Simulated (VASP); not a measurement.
# K2LiAlH6 (Fm-3m) in VASP: notebook, part 2 of 3

VASP 6.6.1. Earlier steps stand in the parts before.

### 5 Single point, r2SCAN

This run uses another cell than the first one, of 11.75 Å³/atom.

POSCAR reads:

```
K2LiAlH6
1.0
    0.0000000000      3.8876900116      3.8876900116
    3.8876900116      0.0000000000      3.8876900116
    3.8876900116      3.8876900116      0.0000000000
K Li Al H
2 1 1 6
Direct
    0.7500000000      0.7500000000      0.7500000000
    0.2500000000      0.2500000000      0.2500000000
    0.5000000000      0.5000000000      0.5000000000
    0.0000000000      0.0000000000      0.0000000000
    0.7718052979      0.2281947021      0.2281947021
    0.7718052979      0.2281947021      0.7718052979
    0.2281947021      0.7718052979      0.7718052979
    0.2281947021      0.7718052979      0.2281947021
    0.2281947021      0.2281947021      0.7718052979
    0.7718052979      0.7718052979      0.2281947021
```

INCAR.step1 reads:

```
ALGO = Normal
EDIFF = 1E-4
ENCUT = 520
GGA = PE
ISMEAR = 0
LASPH = T
LCHARG = F
LREAL = F
LWAVE = T
NBANDS = 26
NELM = 60
PREC = Accurate
SIGMA = 0.02
```

INCAR.step2 reads:

```
ALGO = Normal
EDIFF = 1E-7
ENCUT = 520
ISIF = 2
ISMEAR = 0
ISTART = 1
LASPH = T
LCHARG = T
LELF = T
LMIXTAU = T
LREAL = F
LVHAR = T
LWAVE = F
METAGGA = R2SCAN
NBANDS = 26
NELM = 60
PREC = Accurate
SIGMA = 0.02
```

KPOINTS reads:

```
k-points
0
Gamma
  6 6 6
```

Potentials or basis: VASP PAW PBE potentials, release 64 (K_sv, Li_sv, Al, H).

The run is started by

```console
> cat potpaw_PBE.64/K_sv/POTCAR potpaw_PBE.64/Li_sv/POTCAR potpaw_PBE.64/Al/POTCAR potpaw_PBE.64/H/POTCAR > POTCAR
> cp INCAR.step1 INCAR
> mpirun -np 1 vasp_std > vasp.out
> cp INCAR.step2 INCAR
> mpirun -np 1 vasp_std > vasp.out
```

OUTCAR:

```text
EDIFF = 1E-7
   ENCUT = 520
   ISIF = 2
   ISMEAR = 0
   ISTART = 1
   LASPH = T
   LREAL = F
   METAGGA = R2SCAN
   NELM = 60
   PREC = Accurate

 ion  position               nearest neighbor table
   1  0.750  0.750  0.750-   4 3.37   4 3.37   4 3.37   4 3.37
   2  0.250  0.250  0.250-   4 3.37   4 3.37   4 3.37   4 3.37
   3  0.500  0.500  0.500-
   4  0.000  0.000  0.000-   5 1.77   6 1.77   7 1.77   8 1.77   9 1.77  10 1.77   1 3.37   1 3.37
                             1 3.37   2 3.37   1 3.37   2 3.37   2 3.37   2 3.37
   5  0.772  0.228  0.228-   4 1.77
   6  0.772  0.228  0.772-   4 1.77
   7  0.228  0.772  0.772-   4 1.77
   8  0.228  0.772  0.228-   4 1.77
   9  0.228  0.228  0.772-   4 1.77
  10  0.772  0.772  0.228-   4 1.77

  LATTYP: Found a face centered cubic cell.
 ALAT       =     7.7753800232

  Lattice vectors:

 A1 = (   0.0000000000,   3.8876900116,   3.8876900116)
 A2 = (   3.8876900116,   0.0000000000,   3.8876900116)
 A3 = (   3.8876900116,   3.8876900116,   0.0000000000)

Analysis of symmetry for initial positions (statically):
=====================================================================
 Subroutine PRICEL returns:
 Original cell was already a primitive cell.

 Routine SETGRP: Setting up the symmetry group for a
 face centered cubic supercell.

 Subroutine GETGRP returns: Found 48 space group operations
 (whereof 48 operations were pure point group operations)
 out of a pool of 48 trial point group operations.

The static configuration has the point symmetry O_h .

Analysis of symmetry for dynamics (positions and initial velocities):
=====================================================================
 Subroutine PRICEL returns:
 Original cell was already a primitive cell.

 Routine SETGRP: Setting up the symmetry group for a
 face centered cubic supercell.

 Subroutine GETGRP returns: Found 48 space group operations
 (whereof 48 operations were pure point group operations)
 out of a pool of 48 trial point group operations.

The dynamic configuration has the point symmetry O_h .

 Subroutine INISYM returns: Found 48 space group operations
 (whereof 48 operations are pure point group operations),
 and found     1 'primitive' translations

----------------------------------------------------------------------------------------

                                     Primitive cell

  volume of cell :     117.5181

  direct lattice vectors                    reciprocal lattice vectors
     0.000000000  3.887690012  3.887690012    -0.128611077  0.128611077  0.128611077
     3.887690012  0.000000000  3.887690012     0.128611077 -0.128611077  0.128611077
     3.887690012  3.887690012  0.000000000     0.128611077  0.128611077 -0.128611077

  length of vectors
     5.498023941  5.498023941  5.498023941     0.222760920  0.222760920  0.222760920

  position of ions in fractional coordinates (direct lattice)
     0.750000000  0.750000000  0.750000000
     0.250000000  0.250000000  0.250000000
     0.500000000  0.500000000  0.500000000
     0.000000000  0.000000000  0.000000000
[... 51 lines left out ...]
  0.500000  0.000000  0.000000      4.000000
  0.166667  0.166667  0.000000      6.000000
  0.333333  0.166667  0.000000     24.000000
[... 8 lines left out ...]
 -0.333333  0.333333  0.166667     24.000000
 -0.333333  0.500000  0.166667     12.000000
   k-points           NKPTS =     16   k-points in BZ     NKDIM =     16   number of bands    NBANDS=     26
   number of dos      NEDOS =    301   number of ions     NIONS =     10
   total plane-waves  NPLWV =  74088
   dimension x,y,z NGX =    42 NGY =   42 NGZ =   42
   dimension x,y,z NGXF=    84 NGYF=   84 NGZF=   84
   ions per type =               2   1   1   6
   NGX,Y,Z   is equivalent  to a cutoff of  12.70, 12.70, 12.70 a.u.
   NGXF,Y,Z  is equivalent  to a cutoff of  25.40, 25.40, 25.40 a.u.
 SYSTEM =  unknown system
   PREC   = accura    normal or accurate (medium, high low for compatibility)
   ISTART =      1    job   : 0-new  1-cont  2-samecut
   ICHARG =      0    charge: 1-file 2-atom 10-const
   ISPIN  =      1    spin polarized calculation?
   LNONCOLLINEAR =      F non collinear calculations
   LSORBIT =      F    spin-orbit coupling
   LASPH  =      T    aspherical Exc in radial PAW
   ENCUT  =  520.0 eV  38.22 Ry    6.18 a.u.  10.22 10.22 10.22*2*pi/ulx,y,z
   NELM   =     60;   NELMIN=  2; NELMDL=  0     # of ELM steps
   EDIFF  = 0.1E-06   stopping-criterion for ELM
   LREAL  =      F    real-space projection
   EDIFFG = 0.1E-05   stopping-criterion for IOM
   NSW    =      0    number of steps for IOM
   IBRION =     -1    ionic relax: 0-MD 1-quasi-New 2-CG
   NFREE  =      0    steps in history (QN), initial steepest desc. (CG)
   ISIF   =      2    stress and relaxation
   ISYM   =      2    0-nonsym 1-usesym 2-fastsym
   POTIM  = 0.5000    time-step for ionic-motion
   TEBEG  =    0.0;   TEEND  =   0.0 temperature during run
   PSTRESS=    0.0 pullay stress
   NELECT =      30.0000    total number of electrons
   NUPDOWN=      -1.0000    fix difference up-down
   EMIN   =  10.00;   EMAX   =-10.00  energy-range for DOS
   EFERMI =   0.00;   METHOD = LEGACY
   ISMEAR =     0;   SIGMA  =   0.02  broadening in eV -4-tet -1-fermi 0-gaus
   EFERMI_NEDOS =   21; number of points for ismear=-14 and -15
   IALGO  =     38    algorithm
   IMIX   =      4    mixing-type and parameters
     AMIX     =   0.40;   BMIX     =  1.00
     AMIX_MAG =   1.60;   BMIX_MAG =  1.00
  volume/ion in A,a.u.               =      11.75        79.31
  Fermi-wavevector in a.u.,A,eV,Ry     =   1.038517  1.962513 14.674123  1.078518
  Thomas-Fermi vector in A             =   2.173005
   LORBIT       =      0    0 simple, 1 ext, 2 COOP (PROOUT), +10 PAW based schemes
   METAGGA = R2SCAN    functional components
   LHFCALC =     F    Hartree Fock is set to
   AEXX    =    0.0000 exact exchange contribution
   IVDW    =     0    specifies the selected vdW correction
   LEPSILON=     F    determine dielectric tensor
   LRPA    =     F    only Hartree local field effects (RPA)
 non-spin polarized calculation
 Gauss-broadening in eV      SIGMA  =   0.02
  energy-cutoff  :      520.00
  volume of cell :      117.52
 maximum number of plane-waves:      3218
 NGX is ok and might be reduce to    42
   NGX = 21   NGY = 21   NGZ = 21

 number of electron      30.0000006 magnetization

 Free energy of the ion-electron system (eV)
  ---------------------------------------------------
  ext. energy  EPLUGINS =         0.00000000
  ---------------------------------------------------
  free energy    TOTEN  =       -45.52925174 eV

  energy without entropy =      -45.52925174  energy(sigma->0) =      -45.52925174

 E-fermi :   0.2483     XC(G=0):  -8.8664

 val. band max:        0.0915113345   @ k =   0.5000   0.5000   0.0000
 cond. band min:       3.2333451132   @ k =   0.0000   0.0000   0.0000
 fundamental gap:      3.1418337787
 Fermi energy:         0.2483045409

 k-point     1 :       0.0000    0.0000    0.0000
  band No.  band energies     occupation
      1     -46.6366      2.00000
      2     -30.0887      2.00000
      3     -30.0384      2.00000
      4     -12.9327      2.00000
      5     -12.9327      2.00000
      6     -12.9327      2.00000
[... 453 lines left out ...]
     25       9.3844      0.00000
     26       9.4458      0.00000

------------------------ aborting loop because EDIFF is reached ----------------------------------------

  FORCE on cell =-STRESS in cart. coord.  units (eV):
  Direction    XX          YY          ZZ          XY          YZ          ZX
  --------------------------------------------------------------------------------------
  -------------------------------------------------------------------------------------
  Total       -0.1439476     -0.1439476     -0.1439476      0.0000000      0.0000000      0.0000000
  in kB       -1.9625016     -1.9625016     -1.9625016      0.0000000      0.0000000      0.0000000
  external PRESSURE =      -1.9625016 kB  Pullay stress =       0.0000000 kB

 VOLUME and BASIS-vectors are now :
 -----------------------------------------------------------------------------
  energy-cutoff  :      520.00
  volume of cell :      117.52
      direct lattice vectors                 reciprocal lattice vectors
     0.000000000  3.887690012  3.887690012    -0.128611077  0.128611077  0.128611077
     3.887690012  0.000000000  3.887690012     0.128611077 -0.128611077  0.128611077
     3.887690012  3.887690012  0.000000000     0.128611077  0.128611077 -0.128611077

 POSITION                                       TOTAL-FORCE (eV/Angst)
 -----------------------------------------------------------------------------------
      5.83154      5.83154      5.83154         0.000000      0.000000      0.000000
      1.94385      1.94385      1.94385        -0.000000     -0.000000      0.000000
      3.88769      3.88769      3.88769         0.000000     -0.000000      0.000000
      0.00000      0.00000      0.00000         0.000000     -0.000000      0.000000
      1.77430      3.88769      3.88769        -0.005299     -0.000000      0.000000
      3.88769      6.00108      3.88769         0.000000      0.005299      0.000000
      6.00108      3.88769      3.88769         0.005299     -0.000000      0.000000
      3.88769      1.77430      3.88769         0.000000     -0.005299      0.000000
      3.88769      3.88769      1.77430         0.000000     -0.000000     -0.005299
      3.88769      3.88769      6.00108         0.000000     -0.000000      0.005299
 -----------------------------------------------------------------------------------
    total drift:                               -0.000000     -0.000000      0.000000

  FREE ENERGIE OF THE ION-ELECTRON SYSTEM (eV)
  ---------------------------------------------------
  free  energy   TOTEN  =       -45.5292517383 eV

  energy  without entropy=      -45.5292517383  energy(sigma->0) =      -45.52925174
```

Run time: 2 min. Hardware: 1 thread of Intel Xeon 8481C, shared host; peak memory 0.32 GiB.

What came out:

- Free energy: -45.5293 eV
- Largest force: 0.005 eV/Å
- Band gap on the k mesh: 3.14 eV (least direct gap 3.63 eV)

Forces in eV/Å, atoms in the order of the input:
```
K    0.000  0.000  0.000
K    0.000  0.000  0.000
Li   0.000  0.000  0.000
Al   0.000  0.000  0.000
H   -0.005  0.000  0.000
H    0.000  0.005  0.000
H    0.005  0.000  0.000
H    0.000 -0.005  0.000
H    0.000  0.000 -0.005
H    0.000  0.000  0.005
```

Caveat: the cutoff is under 1.25 times the usual one of these potentials, so pressure, stress and relaxed cells hold a basis-set (Pulay) error; the PAW data sets were made with another functional, which shifts forces and pressure a little. A k mesh can miss the band edges.

[end of part 2 of 3]
